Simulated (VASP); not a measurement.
ZrNbB2 under changes of volume

One of the cells (12.812 Å³/atom); the others are scaled copies at fixed shape and fractional positions:

```
Nb Zr B
1.0
     3.21412    0.00000    0.00000
     0.00000    1.72477    4.62237
     0.00000   -1.72477    4.62237
Nb Zr B
1 1 2
Direct
  0.50000 0.86177 0.86177
  0.00000 0.14837 0.14837
  0.00000 0.44188 0.44188
  0.50000 0.54797 0.54797
```

The cell comes from a database or a generator and needn't be the stable form of this composition.

```yaml
Program: VASP 6.6.1
Functional: PBEsol
Potentials_or_basis: VASP PAW PBE potentials, release 64 (Nb_sv, Zr_sv, B)
Cutoff: 520 eV
k_mesh: 8 × 8 × 8
Occupations: fermi-dirac, width 0.05 eV
Spin: no spin polarisation
```

```tsv
volume (Å³/atom)	energy over the lowest point (meV/atom)	pressure (GPa)	largest force (eV/Å)
11.807	8.86	7.9	0.225
12.059	0.49	2.6	0.112
12.310	0.00	-2.2	0.039
12.812	?	?	?
13.064	38.83	-13.9	0.253
13.315	63.12	-17.1	0.328
```

**Question.** What does the run at 12.812 Å³/atom give?

**Answer.** Energy over the lowest point 19.82 meV/atom; pressure -10.4 GPa; largest force 0.173 eV/Å.

Worked out: A Birch-Murnaghan fit of order 3 (a polynomial in V^(-2/3)) to the other rows has its minimum at 12.20 Å³/atom with B0 = V·E''(V) = 231 GPa and B' = 3.8 at fixed shape and positions, which overstates the stiffness. It gives 19.77 meV/atom at 12.812 Å³/atom, against the run's 19.82, and -dE/dV = -10.3 GPa, against -10.4.

Energies are extrapolated to zero smearing.

Caveats: the PAW data sets were made with another functional, which shifts forces and pressure a little.

Time and hardware: 6 timed runs behind this (PBEsol equation of state; inputs of 4 atoms) needed 49 to 58 s of wall time each (median 53 s), on one MPI rank of Intel Xeon 6975P-C (Granite Rapids). Launch command: `mpirun -np 1 vasp_std > vasp.out`. The hosts were shared, so the times are rough.
